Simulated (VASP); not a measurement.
Set up this calculation in VASP 6.6.1, as the native input.

```yaml
Task: relaxation of the atoms
Functional: LDA
Potentials_or_basis: VASP PAW PBE potentials, release 64 (Lu, Bi_d)
Cutoff: 520 eV
k_mesh: 10 × 10 × 10
Occupations: fermi-dirac, width 0.05 eV
Spin: no spin polarisation
Dipole_correction: no
Further_INCAR_settings: ALGO = Normal; EDIFF = 1e-06; IBRION = 2; EDIFFG = -0.01; NSW = 50
```

The structure of LuBi lies in POSCAR:

```
LuBi
1.0
    0.0000000000      2.2855488196      2.2855488196
    2.2855488196      0.0000000000      2.2855488196
    2.2855488196      2.2855488196      0.0000000000
Lu Bi
1 1
Direct
    0.5000000000      0.5000000000      0.5000000000
    0.0000000000      0.0000000000      0.0000000000
```

The input as run:

INCAR

```
SYSTEM = LuBi
PREC = Accurate
ENCUT = 520
EDIFF = 1E-6
ISMEAR = -1
SIGMA = 0.05
LREAL = .FALSE.
LASPH = .TRUE.
NELM = 100
ALGO = Normal
ISIF = 2
LWAVE = .FALSE.
LCHARG = .FALSE.
GGA = CA
IBRION = 2
NSW = 50
EDIFFG = -0.01
```

KPOINTS

```
regular mesh
0
G
  10 10 10
  0 0 0
```

Potentials or basis: VASP PAW PBE potentials, release 64 (Lu, Bi_d).

Command:

```console
$ cat potpaw_PBE.64/Lu/POTCAR potpaw_PBE.64/Bi_d/POTCAR > POTCAR
$ mpirun -np 1 vasp_std > vasp.out
```

It gave:

The pressure after relaxing is 348.4 GPa and the band gap on the k mesh is zero (bands 20 and 21 overlap by 2.53 eV).

Caveat: the relaxation stopped at its first step, so nothing moved; the PAW data sets were made with another functional, which shifts forces and pressure a little; spin-orbit coupling is left out, which moves the levels of the heavy elements.

Wall time 12 s on 1 thread of AMD EPYC 9R45 96-Core Processor (Zen 5) (shared host), peak memory 0.13 GiB.
